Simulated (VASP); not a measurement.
# Ba2NF in VASP: a series of runs, part 2 of 2

VASP 6.6.1. The steps go on from the part before.

**3. Single point, r2SCAN+D3(BJ)**

POSCAR

```
Ba2NF
1.0
    2.0108220000      1.1609490000      6.6751030000
   -2.0108220000      1.1609490000      6.6751030000
    0.0000000000     -2.3218980000      6.6751030000
Ba N F
2 1 1
Direct
    0.7576400000      0.7576400000      0.7576400000
    0.2398631596      0.2398631596      0.2398631596
    0.5000000000      0.5000000000      0.5000000000
    0.0000000000      0.0000000000      0.0000000000
```

INCAR.step1

```
PREC = Accurate
ENCUT = 520
ISMEAR = 0
SIGMA = 0.01
LREAL = False
LASPH = True
NELM = 100
NBANDS = 24
GGA = PE
ALGO = Normal
EDIFF = 1E-4
LWAVE = True
LCHARG = False
```

INCAR.step2

```
PREC = Accurate
ENCUT = 520
EDIFF = 1E-6
ISMEAR = 0
SIGMA = 0.01
LREAL = False
LASPH = True
NELM = 100
ALGO = Normal
ISIF = 2
LWAVE = False
LCHARG = False
METAGGA = R2SCAN
LMIXTAU = True
IVDW = 12
VDW_S6 = 1.0
VDW_S8 = 0.78981345
VDW_A1 = 0.49484001
VDW_A2 = 5.73083694
NBANDS = 24
ISTART = 1
```

KPOINTS

```
Automatic mesh
0
Gamma
  6 6 6
```

Potentials or basis: VASP PAW PBE potentials, release 64 (Ba_sv, N, F).

The run is started by

```sh
$ cat potpaw_PBE.64/Ba_sv/POTCAR potpaw_PBE.64/N/POTCAR potpaw_PBE.64/F/POTCAR > POTCAR
$ cp INCAR.step1 INCAR
$ mpirun -np 1 vasp_std > vasp.out
$ cp INCAR.step2 INCAR
$ mpirun -np 1 vasp_std > vasp.out
```

It took 13 min on 1 thread of Intel Xeon Platinum 8488C (Sapphire Rapids), shared host; peak memory 0.48 GiB.

Results (log left out):

```yaml
Free_energy: -73.1862 eV
Pressure: -0.2 GPa
Largest_force: 0.378 eV/Å
Band_gap_on_the_k_mesh: 1.23 eV, direct
Dispersion_energy_per_atom: -0.100 eV
```

Forces on the atoms (eV/Å):
```
Ba   0.000  0.000 -0.260
Ba   0.000  0.000  0.378
N    0.000  0.000 -0.130
F    0.000  0.000  0.013
```

Stress tensor (GPa, compression positive):
```
-0.42  0.00  0.00
 0.00 -0.42  0.00
 0.00  0.00  0.17
```

Levels at points of the mesh, in eV from the valence-band top:
```csv
k point,band 14,band 15,band 16,band 17,band 18,band 19
"(0.00, 0.00, 0.00)",-1.13,-0.48,-0.48,2.10,3.75,3.82
"(0.50, 0.00, 0.00)",-0.75,-0.22,-0.05,2.19,3.40,4.40
"(0.50, 0.50, 0.00)",-0.74,-0.20,0.00,1.23,4.02,4.45
"(0.50, 0.50, 0.50)",-1.27,-0.55,-0.55,3.11,3.19,4.38
```

Caveat: three body term missing; the PAW data sets were made with another functional, which shifts forces and pressure a little; spin-orbit coupling is left out, which moves the levels of the heavy elements. A k mesh can miss the band edges.

**4. Single point, r2SCAN+D3(BJ)**

POSCAR, as its differences from that of step 3:

```diff
@@ -9,3 +9,3 @@
     0.7576400000      0.7576400000      0.7576400000
-    0.2398631596      0.2398631596      0.2398631596
+    0.2423600000      0.2423600000      0.2423600000
     0.5000000000      0.5000000000      0.5000000000
```

INCAR.step1

```
PREC     = Accurate       # precision mode
ENCUT    = 520            # plane-wave cutoff, eV
ISMEAR   = 0              # smearing method
SIGMA    = 0.01           # smearing width, eV
LREAL    = False          # projectors in reciprocal space
LASPH    = True           # aspherical terms in the spheres
NELM     = 60             # most SCF steps
NBANDS   = 24             # bands
GGA      = PE             # functional
ALGO     = Normal         # electronic algorithm
EDIFF    = 1E-4           # SCF threshold, eV
LWAVE    = True           # write WAVECAR
LCHARG   = False          # write CHGCAR
```

INCAR.step2

```
PREC     = Accurate       # precision mode
ENCUT    = 520            # plane-wave cutoff, eV
EDIFF    = 1E-7           # SCF threshold, eV
ISMEAR   = 0              # smearing method
SIGMA    = 0.01           # smearing width, eV
LREAL    = False          # projectors in reciprocal space
LASPH    = True           # aspherical terms in the spheres
NELM     = 60             # most SCF steps
ALGO     = Normal         # electronic algorithm
ISIF     = 2              # what is computed and relaxed
LWAVE    = False          # write WAVECAR
LCHARG   = False          # write CHGCAR
METAGGA  = R2SCAN         # meta-GGA
LMIXTAU  = True         
IVDW     = 12             # dispersion correction
VDW_S6   = 1.0          
VDW_S8   = 0.78981345   
VDW_A1   = 0.49484001   
VDW_A2   = 5.73083694   
NBANDS   = 24             # bands
ISTART   = 1
```

KPOINTS

```
regular mesh
0
Gamma
  6 6 6
```

Potentials or basis: VASP PAW PBE potentials, release 64 (Ba_sv, N, F).

The run is started by

```sh
$ cat potpaw_PBE.64/Ba_sv/POTCAR potpaw_PBE.64/N/POTCAR potpaw_PBE.64/F/POTCAR > POTCAR
$ cp INCAR.step1 INCAR
$ mpirun -np 1 vasp_std > vasp.out
$ cp INCAR.step2 INCAR
$ mpirun -np 1 vasp_std > vasp.out
```

OUTCAR:

```text
PREC = Accurate
   ENCUT = 520
   EDIFF = 1E-7
   ISMEAR = 0
   LREAL = False
   LASPH = True
   NELM = 60
   ISIF = 2
   METAGGA = R2SCAN
   IVDW = 12
   ISTART = 1
 IVDW          = 12

 ion  position               nearest neighbor table
   1  0.758  0.758  0.758-   3 2.77   3 2.77   3 2.77   4 2.95   4 2.95   4 2.95   2 3.82   2 3.82
                             2 3.82   2 4.32   2 4.32   2 4.32
   2  0.242  0.242  0.242-   3 2.77   3 2.77   3 2.77   4 2.95   4 2.95   4 2.95   1 3.82   1 3.82
                             1 3.82   1 4.32   1 4.32   1 4.32
[... 856 lines left out ...]
  Direction    XX          YY          ZZ          XY          YZ          ZX
  --------------------------------------------------------------------------------------
  -------------------------------------------------------------------------------------
  Total      -0.39688    -0.39688    -0.40751     0.00000     0.00000     0.00000
  in kB      -6.80097    -6.80098    -6.98316     0.00000     0.00000     0.00000
  external pressure =       -6.86 kB  Pullay stress =        0.00 kB

 VOLUME and BASIS-vectors are now :
 -----------------------------------------------------------------------------
  energy-cutoff  :      520.00
  volume of cell :       93.50
      direct lattice vectors                 reciprocal lattice vectors
     2.010822000  1.160949000  6.675103000     0.248654530  0.143560713  0.049936807
    -2.010822000  1.160949000  6.675103000    -0.248654530  0.143560713  0.049936807
     0.000000000 -2.321898000  6.675103000     0.000000000 -0.287121427  0.049936807

 POSITION                                       TOTAL-FORCE (eV/Angst)
 -----------------------------------------------------------------------------------
      0.00000      0.00000     15.17198         0.000000     -0.000000     -0.017306
      0.00000      0.00000      4.85333         0.000000      0.000000      0.017306
      0.00000      0.00000     10.01265         0.000000      0.000000      0.000000
      0.00000      0.00000      0.00000         0.000000      0.000000      0.000000
 -----------------------------------------------------------------------------------
    total drift:                               -0.000000     -0.000000      0.000000

  FREE ENERGIE OF THE ION-ELECTRON SYSTEM (eV)
  ---------------------------------------------------
  free  energy   TOTEN  =       -73.1959901535 eV

  energy  without entropy=      -73.1959901535  energy(sigma->0) =      -73.19599015
```

OUTCAR.step1:

```text
PREC = Accurate
   ENCUT = 520
   ISMEAR = 0
   LREAL = False
   LASPH = True
[... 879 lines left out ...]
      0.00000      0.00000     15.17198         0.000000     -0.000000      0.059531
      0.00000      0.00000      4.85333         0.000000      0.000000     -0.059531
      0.00000      0.00000     10.01265         0.000000     -0.000000      0.000000
      0.00000      0.00000      0.00000         0.000000     -0.000000      0.000000
 -----------------------------------------------------------------------------------
    total drift:                               -0.000000     -0.000000      0.000000

  FREE ENERGIE OF THE ION-ELECTRON SYSTEM (eV)
  ---------------------------------------------------
  free  energy   TOTEN  =       -20.7654693559 eV

  energy  without entropy=      -20.7654693559  energy(sigma->0) =      -20.76546936
```

Wall time 14 min (1 thread of Intel Xeon Platinum 8488C (Sapphire Rapids), shared host); peak memory 0.48 GiB.

What came out:

| Quantity | Value |
| --- | --- |
| Free energy | -73.1960 eV |
| Pressure | -0.7 GPa |
| Largest force | 0.017 eV/Å |
| Band gap on the k mesh | 1.22 eV, direct |
| Dispersion energy per atom | -0.100 eV |

Forces on the atoms (eV/Å):
```
Ba   0.000  0.000 -0.017
Ba   0.000  0.000  0.017
N    0.000  0.000  0.000
F    0.000  0.000  0.000
```

Caveat: three body term missing; the PAW data sets were made with another functional, which shifts forces and pressure a little; spin-orbit coupling is left out, which moves the levels of the heavy elements.
